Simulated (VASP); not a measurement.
# Re2B (I4/mcm) in VASP: notebook, part 2 of 2

VASP 6.6.1. The steps go on from the part before.

## 4. Single point, r2SCAN

This run uses another cell than the first one, of 11.49 Å³/atom.

POSCAR

```
Re2B
1.0
   -2.7505396156      2.7505396156      2.2782397288
    2.7505396156     -2.7505396156      2.2782397288
    2.7505396156      2.7505396156     -2.2782397288
B Re
2 4
Direct
    0.2500000000      0.2500000000      0.0000000000
    0.7500000000      0.7500000000      0.0000000000
    0.6646443745      0.1646443745      0.8292887489
    0.1646443745      0.3353556255      0.5000000000
    0.3353556255      0.8353556255      0.1707112511
    0.8353556255      0.6646443745      0.5000000000
```

INCAR.step1

```
SYSTEM = Re2B
PREC = Accurate
ENCUT = 520
ISMEAR = 0
SIGMA = 0.1
LREAL = .FALSE.
LASPH = .TRUE.
NELM = 60
NBANDS = 26
GGA = PE
ALGO = Normal
EDIFF = 1E-4
LWAVE = .TRUE.
LCHARG = .FALSE.
```

INCAR.step2

```
SYSTEM = Re2B
PREC = Accurate
ENCUT = 520
EDIFF = 1E-6
ISMEAR = 0
SIGMA = 0.1
LREAL = .FALSE.
LASPH = .TRUE.
NELM = 60
ALGO = Normal
ISIF = 2
LWAVE = .FALSE.
LCHARG = .FALSE.
METAGGA = R2SCAN
LMIXTAU = .TRUE.
NBANDS = 26
ISTART = 1
```

KPOINTS

```
regular mesh
0
G
  10 10 10
  0 0 0
```

Potentials or basis: VASP PAW PBE potentials, release 64 (B, Re).

The run is started by

```
$ cat potpaw_PBE.64/B/POTCAR potpaw_PBE.64/Re/POTCAR > POTCAR
$ cp INCAR.step1 INCAR
$ mpirun -np 1 vasp_std > vasp.out
$ cp INCAR.step2 INCAR
$ mpirun -np 1 vasp_std > vasp.out
```

OUTCAR:

```text
SYSTEM = Re2B
   PREC = Accurate
   ENCUT = 520
   EDIFF = 1E-6
   ISMEAR = 0
   LREAL = .FALSE.
   LASPH = .TRUE.
   NELM = 60
   ISIF = 2
   METAGGA = R2SCAN
   ISTART = 1

 ion  position               nearest neighbor table
   1  0.250  0.250  0.000-   5 2.35   3 2.35   6 2.35   6 2.35   4 2.35   4 2.35   5 2.35   3 2.35

   2  0.750  0.750  0.000-   5 2.35   3 2.35   4 2.35   4 2.35   6 2.35   6 2.35   3 2.35   5 2.35

   3  0.665  0.165  0.829-   1 2.35   2 2.35   1 2.35   2 2.35   5 2.56   5 2.64   5 2.64   6 2.91
[... 913 lines left out ...]
  -------------------------------------------------------------------------------------
  Total        0.4971117      0.4971117      0.5661515      0.0000000     -0.0000000      0.0000000
  in kB       11.5523228     11.5523228     13.1567327      0.0000000     -0.0000000      0.0000000
  external PRESSURE =      12.0871261 kB  Pullay stress =       0.0000000 kB

 VOLUME and BASIS-vectors are now :
 -----------------------------------------------------------------------------
  energy-cutoff  :      520.00
  volume of cell :       68.94
      direct lattice vectors                 reciprocal lattice vectors
    -2.750539616  2.750539616  2.278239729     0.000000000  0.181782512  0.219467685
     2.750539616 -2.750539616  2.278239729     0.181782512  0.000000000  0.219467685
     2.750539616  2.750539616 -2.278239729     0.181782512  0.181782512  0.000000000

 POSITION                                       TOTAL-FORCE (eV/Angst)
 -----------------------------------------------------------------------------------
      0.00000      0.00000      1.13912         0.000000     -0.000000      0.000000
      0.00000      0.00000      3.41736        -0.000000     -0.000000      0.000000
      0.90572      3.65626      0.00000        -0.050640     -0.050640     -0.000000
      1.84482      0.90572      0.00000         0.050640     -0.050640      0.000000
      1.84482     -0.90572      2.27824         0.050640      0.050640     -0.000000
      0.90572      1.84482      2.27824        -0.050640      0.050640      0.000000
 -----------------------------------------------------------------------------------
    total drift:                                0.000000      0.000000      0.000000

  FREE ENERGIE OF THE ION-ELECTRON SYSTEM (eV)
  ---------------------------------------------------
  free  energy   TOTEN  =      -225.6169379380 eV

  energy  without entropy=     -225.6043987029  energy(sigma->0) =     -225.61066832
```

OSZICAR.step1:

```text
N       E                     dE             d eps       ncg     rms          rms(c)
DAV:   1     0.200061902532E+03    0.20006E+03   -0.14936E+04  9900   0.160E+03
DAV:   2    -0.373192016559E+02   -0.23738E+03   -0.21548E+03 10194   0.632E+02
DAV:   3    -0.662500422082E+02   -0.28931E+02   -0.25436E+02  9988   0.326E+02
DAV:   4    -0.688101641565E+02   -0.25601E+01   -0.22835E+01  8870   0.770E+01
DAV:   5    -0.691112013928E+02   -0.30104E+00   -0.28645E+00  9432   0.168E+01    0.735E+01
DAV:   6    -0.645796634148E+02    0.45315E+01   -0.14017E+01 10212   0.605E+01    0.245E+01
DAV:   7    -0.641459420357E+02    0.43372E+00   -0.18353E+00  8968   0.172E+01    0.698E+00
DAV:   8    -0.640768232480E+02    0.69119E-01   -0.23200E-01  9218   0.546E+00    0.847E-01
DAV:   9    -0.640729583641E+02    0.38649E-02   -0.19682E-02  9098   0.176E+00    0.359E-01
DAV:  10    -0.640729003134E+02    0.58051E-04   -0.33068E-03  9070   0.686E-01    0.998E-02
DAV:  11    -0.640727657507E+02    0.13456E-03   -0.24126E-04  6368   0.263E-01    0.228E-02
DAV:  12    -0.640727667862E+02   -0.10356E-05   -0.58208E-05  5334   0.228E-01
   1 F= -.64072767E+02 E0= -.64066209E+02  d E =-.131148E-01
```

Wall time 11 min (1 thread of Oxide Virtual Turin-like, shared host); peak memory 0.29 GiB.

Results:

| Quantity | Value |
| --- | --- |
| Free energy | -225.6169 eV |
| Pressure | 1.2 GPa |
| Largest force | 0.072 eV/Å |
| Band gap on the k mesh | zero (bands 17 and 18 overlap by 1.60 eV) |

Forces on the atoms (eV/Å):
```
B    0.000  0.000  0.000
B    0.000  0.000  0.000
Re  -0.051 -0.051  0.000
Re   0.051 -0.051  0.000
Re   0.051  0.051  0.000
Re  -0.051  0.051  0.000
```

Stress tensor (GPa, compression positive):
```
1.16 0.00 0.00
0.00 1.16 0.00
0.00 0.00 1.32
```

Caveat: the PAW data sets were made with another functional, which shifts forces and pressure a little; spin-orbit coupling is left out, which moves the levels of the heavy elements.

## 5. The runs side by side

| cell | k mesh | gap on the mesh (eV) | pressure (GPa) | largest force (eV/Å) |
| --- | --- | --- | --- | --- |
| a = 4.427 Å, angles 105.6, 105.6, 117.6°, 6 atoms, atomic positions A | 6 × 6 × 6 | none | 23.3 | 0.63 |
| a = 4.507 Å, angles 104.8, 104.8, 119.2°, 6 atoms, atomic positions B | 6 × 6 × 6 | none | 1.3 | 0.07 |
| a = 4.508 Å, angles 104.8, 104.8, 119.3°, 6 atoms, atomic positions C | 10 × 10 × 10 | none | 1.2 | 0.07 |

Alike in all rows: task single point; level r2SCAN; potentials or basis VASP PAW PBE potentials, release 64 (B, Re); no spin polarisation; cutoff (eV) 520; smearing gaussian 0.1 eV.

Caveats: the PAW data sets were made with another functional, which shifts forces and pressure a little; spin-orbit coupling is left out, which moves the levels of the heavy elements; the cell stands under pressure (at least some runs).

Total energies depend on the potentials used, so only differences within one code and one set of settings carry meaning.
